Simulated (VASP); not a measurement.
# NaMgF3 (P4/mmm) in VASP: notebook

Runs on NaMgF3. Level: PBEsol. Tasks: single point.

All numbers are computed with VASP 6.6.1; they aren't measurements. Logs are shortened: lines on timing, memory, paths and dates and some standing lists are left out, and cuts for length are marked.

## 1. The cell of the first run

It takes space group P4/mmm (No. 123, tetragonal). The conventional cell has a = 3.635 Å, b = 3.635 Å, c = 3.951 Å, α = 90.00°, β = 90.00°, γ = 90.00°. Within 3.4 Å of Na (site symmetry 4/mmm) lie 12 F at 2.57 to 2.68 Å and 8 Mg at 3.24 Å. Mg (site symmetry 4/mmm) has 6 F at 1.82 to 1.98 Å within 2.4 Å. F (site symmetry 4/mmm) has 2 Mg at 1.98 Å and 4 Na at 2.57 Å and 8 F at 2.68 Å within 2.7 Å. Within 2.4 Å of F (site symmetry mmm) lie 2 Mg at 1.82 Å.

## 2. Single point, PBEsol (strain -0.080 along x and y, +0.000 along z)

INCAR

```
SYSTEM = NaMgF3
ALGO = Normal
EDIFF = 1E-6
ENCUT = 520
GGA = PS
ISIF = 2
ISMEAR = 0
LASPH = .True.
LCHARG = .False.
LREAL = .False.
LWAVE = .False.
NBANDS = 23
NELM = 100
PREC = Accurate
SIGMA = 0.05
```

KPOINTS

```
k-points
0
Gamma
  6 6 6
  0 0 0
```

POSCAR

```
NaMgF3
1.0
    3.6347718800      0.0000000000      0.0000000000
    0.0000000000      3.6347718800      0.0000000000
    0.0000000000      0.0000000000      3.9508390000
Na Mg F
1 1 3
Direct
    0.0000000000      0.0000000000      0.0000000000
    0.5000000000      0.5000000000      0.5000000000
    0.5000000000      0.5000000000      0.0000000000
    0.5000000000      0.0000000000      0.5000000000
    0.0000000000      0.5000000000      0.5000000000
```

Potentials or basis: VASP PAW PBE potentials, release 64 (Na_pv, Mg, F).

On the command line:

```
$ cat potpaw_PBE.64/Na_pv/POTCAR potpaw_PBE.64/Mg/POTCAR potpaw_PBE.64/F/POTCAR > POTCAR
$ mpirun -np 1 vasp_std > vasp.out
```

OUTCAR:

```text
SYSTEM = NaMgF3
   EDIFF = 1E-6
   ENCUT = 520
   GGA = PS
   ISIF = 2
   ISMEAR = 0
   LASPH = .True.
   LREAL = .False.
   NELM = 100
   PREC = Accurate

 ion  position               nearest neighbor table
   1  0.000  0.000  0.000-
   2  0.500  0.500  0.500-   4 1.82   5 1.82   4 1.82   5 1.82   3 1.98   3 1.98
   3  0.500  0.500  0.000-   2 1.98   2 1.98
   4  0.500  0.000  0.500-   2 1.82   2 1.82
   5  0.000  0.500  0.500-   2 1.82   2 1.82

  LATTYP: Found a simple tetragonal cell.
 ALAT       =     3.6347718800
 C/A-ratio  =     1.0869565217

  Lattice vectors:

 A1 = (   3.6347718800,   0.0000000000,   0.0000000000)
 A2 = (   0.0000000000,   3.6347718800,   0.0000000000)
 A3 = (   0.0000000000,   0.0000000000,   3.9508390000)

Analysis of symmetry for initial positions (statically):
=====================================================================
 Subroutine PRICEL returns:
 Original cell was already a primitive cell.

 Routine SETGRP: Setting up the symmetry group for a
 simple tetragonal supercell.

 Subroutine GETGRP returns: Found 16 space group operations
 (whereof 16 operations were pure point group operations)
 out of a pool of 16 trial point group operations.

The static configuration has the point symmetry D_4h.

Analysis of symmetry for dynamics (positions and initial velocities):
=====================================================================
 Subroutine PRICEL returns:
 Original cell was already a primitive cell.

 Routine SETGRP: Setting up the symmetry group for a
 simple tetragonal supercell.

 Subroutine GETGRP returns: Found 16 space group operations
 (whereof 16 operations were pure point group operations)
 out of a pool of 16 trial point group operations.

The dynamic configuration has the point symmetry D_4h.

 Subroutine INISYM returns: Found 16 space group operations
 (whereof 16 operations are pure point group operations),
 and found     1 'primitive' translations

----------------------------------------------------------------------------------------

                                     Primitive cell

  volume of cell :      52.1968

  direct lattice vectors                    reciprocal lattice vectors
     3.634771880  0.000000000  0.000000000     0.275120429  0.000000000  0.000000000
     0.000000000  3.634771880  0.000000000     0.000000000  0.275120429  0.000000000
     0.000000000  0.000000000  3.950839000     0.000000000  0.000000000  0.253110795

  length of vectors
     3.634771880  3.634771880  3.950839000     0.275120429  0.275120429  0.253110795

  position of ions in fractional coordinates (direct lattice)
     0.000000000  0.000000000  0.000000000
     0.500000000  0.500000000  0.500000000
     0.500000000  0.500000000  0.000000000
     0.500000000  0.000000000  0.500000000
     0.000000000  0.500000000  0.500000000

  ion indices of the primitive-cell ions
   primitive index   ion index
                 1           1
                 2           2
                 3           3
                 4           4
                 5           5

----------------------------------------------------------------------------------------

 KPOINTS: k-points

Automatic generation of k-mesh.
 Grid dimensions read from file:
 generate k-points for:    6    6    6

 Generating k-lattice:

  Cartesian coordinates                     Fractional coordinates (reciprocal lattice)
     0.045853405  0.000000000  0.000000000     0.166666667  0.000000000  0.000000000
     0.000000000  0.045853405  0.000000000     0.000000000  0.166666667  0.000000000
     0.000000000  0.000000000  0.042185132     0.000000000  0.000000000  0.166666667

  Length of vectors
     0.045853405  0.045853405  0.042185132

  Shift w.r.t. Gamma in fractional coordinates (k-lattice)
     0.000000000  0.000000000  0.000000000

 Subroutine IBZKPT returns following result:
 ===========================================

 Found     40 irreducible k-points:

 Following reciprocal coordinates:
            Coordinates               Weight
  0.000000  0.000000  0.000000      1.000000
  0.166667  0.000000  0.000000      4.000000
  0.333333  0.000000  0.000000      4.000000
  0.500000  0.000000  0.000000      2.000000
  0.166667  0.166667  0.000000      4.000000
  0.333333  0.166667  0.000000      8.000000
[... 16 lines left out ...]
  0.333333  0.000000  0.333333      8.000000
  0.500000  0.000000  0.333333      4.000000
 [... further k-points ...]
   k-points           NKPTS =     40   k-points in BZ     NKDIM =     40   number of bands    NBANDS=     23
   number of dos      NEDOS =    301   number of ions     NIONS =      5
   total plane-waves  NPLWV =  23520
   dimension x,y,z NGX =    28 NGY =   28 NGZ =   30
   dimension x,y,z NGXF=    56 NGYF=   56 NGZF=   60
   ions per type =               1   1   3
   NGX,Y,Z   is equivalent  to a cutoff of  12.81, 12.81, 12.62 a.u.
   NGXF,Y,Z  is equivalent  to a cutoff of  25.61, 25.61, 25.25 a.u.
 SYSTEM =  NaMgF3
   PREC   = accura    normal or accurate (medium, high low for compatibility)
   ISTART =      0    job   : 0-new  1-cont  2-samecut
   ICHARG =      2    charge: 1-file 2-atom 10-const
   ISPIN  =      1    spin polarized calculation?
   LNONCOLLINEAR =      F non collinear calculations
   LSORBIT =      F    spin-orbit coupling
   LASPH  =      T    aspherical Exc in radial PAW
   ENCUT  =  520.0 eV  38.22 Ry    6.18 a.u.   6.76  6.76  7.35*2*pi/ulx,y,z
   NELM   =    100;   NELMIN=  2; NELMDL= -5     # of ELM steps
   EDIFF  = 0.1E-05   stopping-criterion for ELM
   LREAL  =      F    real-space projection
   EDIFFG = 0.1E-04   stopping-criterion for IOM
   NSW    =      0    number of steps for IOM
   IBRION =     -1    ionic relax: 0-MD 1-quasi-New 2-CG
   NFREE  =      0    steps in history (QN), initial steepest desc. (CG)
   ISIF   =      2    stress and relaxation
   ISYM   =      2    0-nonsym 1-usesym 2-fastsym
   POTIM  = 0.5000    time-step for ionic-motion
   TEBEG  =    0.0;   TEEND  =   0.0 temperature during run
   PSTRESS=    0.0 pullay stress
   NELECT =      30.0000    total number of electrons
   NUPDOWN=      -1.0000    fix difference up-down
   EMIN   =  10.00;   EMAX   =-10.00  energy-range for DOS
   EFERMI =   0.00;   METHOD = LEGACY
   ISMEAR =     0;   SIGMA  =   0.05  broadening in eV -4-tet -1-fermi 0-gaus
   EFERMI_NEDOS =   21; number of points for ismear=-14 and -15
   IALGO  =     38    algorithm
   IMIX   =      4    mixing-type and parameters
     AMIX     =   0.40;   BMIX     =  1.00
     AMIX_MAG =   1.60;   BMIX_MAG =  1.00
  volume/ion in A,a.u.               =      10.44        70.45
  Fermi-wavevector in a.u.,A,eV,Ry     =   1.361133  2.572169 25.207299  1.852684
  Thomas-Fermi vector in A             =   2.487736
   LORBIT       =      0    0 simple, 1 ext, 2 COOP (PROOUT), +10 PAW based schemes
   GGA     = PS    functional components
   LHFCALC =     F    Hartree Fock is set to
   AEXX    =    0.0000 exact exchange contribution
   IVDW    =     0    specifies the selected vdW correction
   LEPSILON=     F    determine dielectric tensor
   LRPA    =     F    only Hartree local field effects (RPA)
 non-spin polarized calculation
 Gauss-broadening in eV      SIGMA  =   0.05
  energy-cutoff  :      520.00
  volume of cell :       52.20
 maximum number of plane-waves:      1428
 NGX is ok and might be reduce to    28
   NGX = 13   NGY = 13   NGZ = 15

 number of electron      30.0000006 magnetization

 Free energy of the ion-electron system (eV)
  ---------------------------------------------------
  ext. energy  EPLUGINS =         0.00000000
  ---------------------------------------------------
  free energy    TOTEN  =       -24.60388193 eV

  energy without entropy =      -24.60388193  energy(sigma->0) =      -24.60388193

 E-fermi :  -0.4183     XC(G=0): -10.1836

 val. band max:       -0.6624519839   @ k =   0.5000   0.5000   0.5000
 cond. band min:       5.8051570060   @ k =   0.0000   0.0000   0.0000
 fundamental gap:      6.4676089899
 Fermi energy:        -0.4182588898

 k-point     1 :       0.0000    0.0000    0.0000
  band No.  band energies     occupation
      1     -21.5996      2.00000
      2     -20.5757      2.00000
      3     -20.5624      2.00000
      4     -20.5624      2.00000
      5     -20.4925      2.00000
      6     -20.3561      2.00000
[... 15 lines left out ...]
     22      15.6776      0.00000
     23      16.6781      0.00000

 k-point     2 :       0.1667    0.0000    0.0000
  band No.  band energies     occupation
      1     -21.5382      2.00000
      2     -20.6562      2.00000
      3     -20.5746      2.00000
      4     -20.5613      2.00000
      5     -20.4821      2.00000
      6     -20.3071      2.00000
[... 15 lines left out ...]
     22      15.9927      0.00000
     23      16.2401      0.00000

 k-point     3 :       0.3333    0.0000    0.0000
  band No.  band energies     occupation
      1     -21.3969      2.00000
      2     -20.7814      2.00000
      3     -20.5725      2.00000
      4     -20.5591      2.00000
      5     -20.5060      2.00000
      6     -20.2456      2.00000
[... 15 lines left out ...]
     22      16.3052      0.00000
     23      16.7552      0.00000
[... 495 lines left out ...]
 k-point    23 :       0.3333    0.0000    0.3333
  band No.  band energies     occupation
      1     -21.2730      2.00000
      2     -20.8450      2.00000
      3     -20.6353      2.00000
      4     -20.5577      2.00000
      5     -20.4632      2.00000
      6     -20.2548      2.00000
[... 15 lines left out ...]
     22      17.4717      0.00000
     23      17.9426      0.00000

 k-point    24 :       0.5000    0.0000    0.3333
  band No.  band energies     occupation
      1     -21.1082      2.00000
      2     -20.9534      2.00000
      3     -20.7098      2.00000
      4     -20.5567      2.00000
      5     -20.4533      2.00000
      6     -20.2167      2.00000
[... 15 lines left out ...]
     22      17.3129      0.00000
     23      17.7111      0.00000

 [... further k-points ...]

------------------------ aborting loop because EDIFF is reached ----------------------------------------

  FORCE on cell =-STRESS in cart. coord.  units (eV):
  Direction    XX          YY          ZZ          XY          YZ          ZX
  --------------------------------------------------------------------------------------
  -------------------------------------------------------------------------------------
  Total        6.3285033      6.3285033      1.1708301      0.0000000      0.0000000      0.0000000
  in kB      194.2530929    194.2530929     35.9385702      0.0000000      0.0000000      0.0000000
  external PRESSURE =     141.4815854 kB  Pullay stress =       0.0000000 kB

 VOLUME and BASIS-vectors are now :
 -----------------------------------------------------------------------------
  energy-cutoff  :      520.00
  volume of cell :       52.20
      direct lattice vectors                 reciprocal lattice vectors
     3.634771880  0.000000000  0.000000000     0.275120429  0.000000000  0.000000000
     0.000000000  3.634771880  0.000000000     0.000000000  0.275120429  0.000000000
     0.000000000  0.000000000  3.950839000     0.000000000  0.000000000  0.253110795

 POSITION                                       TOTAL-FORCE (eV/Angst)
 -----------------------------------------------------------------------------------
      0.00000      0.00000      0.00000         0.000000      0.000000      0.000000
      1.81739      1.81739      1.97542         0.000000      0.000000      0.000000
      1.81739      1.81739      0.00000         0.000000      0.000000      0.000000
      1.81739      0.00000      1.97542         0.000000      0.000000      0.000000
      0.00000      1.81739      1.97542         0.000000      0.000000      0.000000
 -----------------------------------------------------------------------------------
    total drift:                                0.000000      0.000000      0.000000

  FREE ENERGIE OF THE ION-ELECTRON SYSTEM (eV)
  ---------------------------------------------------
  free  energy   TOTEN  =       -24.6038819325 eV

  energy  without entropy=      -24.6038819325  energy(sigma->0) =      -24.60388193
```

It took 28 s on 1 thread of Intel Xeon Platinum 8488C (Sapphire Rapids), shared host; peak memory 0.18 GiB.

What came out:

* Free energy: -24.6039 eV
* Pressure: 14.1 GPa
* Band gap on the k mesh: 6.47 eV (least direct gap 7.05 eV)

Caveat: the cell differs from its parent crystal (strain -0.080 along x and y, +0.000 along z); the stress differs along the axes, from 4 to 19 GPa; the PAW data sets were made with another functional, which shifts forces and pressure a little. A k mesh can miss the band edges.

## 3. Single point, PBEsol (strain -0.080 along x and y, +0.040 along z)

INCAR

```
SYSTEM = NaMgF3
  PREC = Accurate
  ENCUT = 520
  EDIFF = 1E-7
  ISMEAR = 0
  SIGMA = 0.05
  LREAL = .False.
  LASPH = .True.
  NELM = 80
  ALGO = Normal
  ISIF = 2
  LWAVE = .False.
  LCHARG = .False.
  GGA = PS
  NBANDS = 23
```

KPOINTS

```
regular mesh
0
Gamma
  6 6 6
  0 0 0
```

Changes to POSCAR since step 2:

```diff
@@ -4,3 +4,3 @@
     0.0000000000      3.6347718800      0.0000000000
-    0.0000000000      0.0000000000      3.9508390000
+    0.0000000000      0.0000000000      4.1088725600
 Na Mg F
```

Potentials or basis: VASP PAW PBE potentials, release 64 (Na_pv, Mg, F).

On the command line:

```
$ cat potpaw_PBE.64/Na_pv/POTCAR potpaw_PBE.64/Mg/POTCAR potpaw_PBE.64/F/POTCAR > POTCAR
$ mpirun -np 1 vasp_std > vasp.out
```

Run time: 30 s. Hardware: 1 thread of Intel Xeon Platinum 8488C (Sapphire Rapids), shared host; peak memory 0.19 GiB.

It converged, with:

```
Free energy            : -24.6163 eV
Pressure               : 10.7 GPa
Band gap on the k mesh : 6.20 eV (least direct gap 6.80 eV)
```

Stress tensor (GPa, compression positive):
```
17.06  0.00  0.00
 0.00 17.06  0.00
 0.00  0.00 -2.08
```

Levels at points of the mesh, in eV from the valence-band top:
```tsv
k point	band 13	band 14	band 15	band 16	band 17	band 18
(0.00, 0.00, 0.00)	-0.65	-0.65	-0.60	6.20	13.64	13.80
(0.50, 0.00, 0.00)	-1.25	-0.81	-0.73	9.67	9.77	14.27
(0.50, 0.50, 0.00)	-1.48	-1.48	0.00	11.44	11.95	11.95
(0.00, 0.00, 0.50)	-1.15	-0.69	-0.69	8.85	9.82	14.91
(0.50, 0.00, 0.50)	-1.41	-1.15	-0.35	10.95	11.26	11.70
(0.50, 0.50, 0.50)	-0.32	-0.32	0.00	10.70	13.04	13.51
```

Caveat: the cell differs from its parent crystal (strain -0.080 along x and y, +0.040 along z); the stress differs along the axes, from -2 to 17 GPa; the PAW data sets were made with another functional, which shifts forces and pressure a little.

(Part 1 of 2 ends here.)
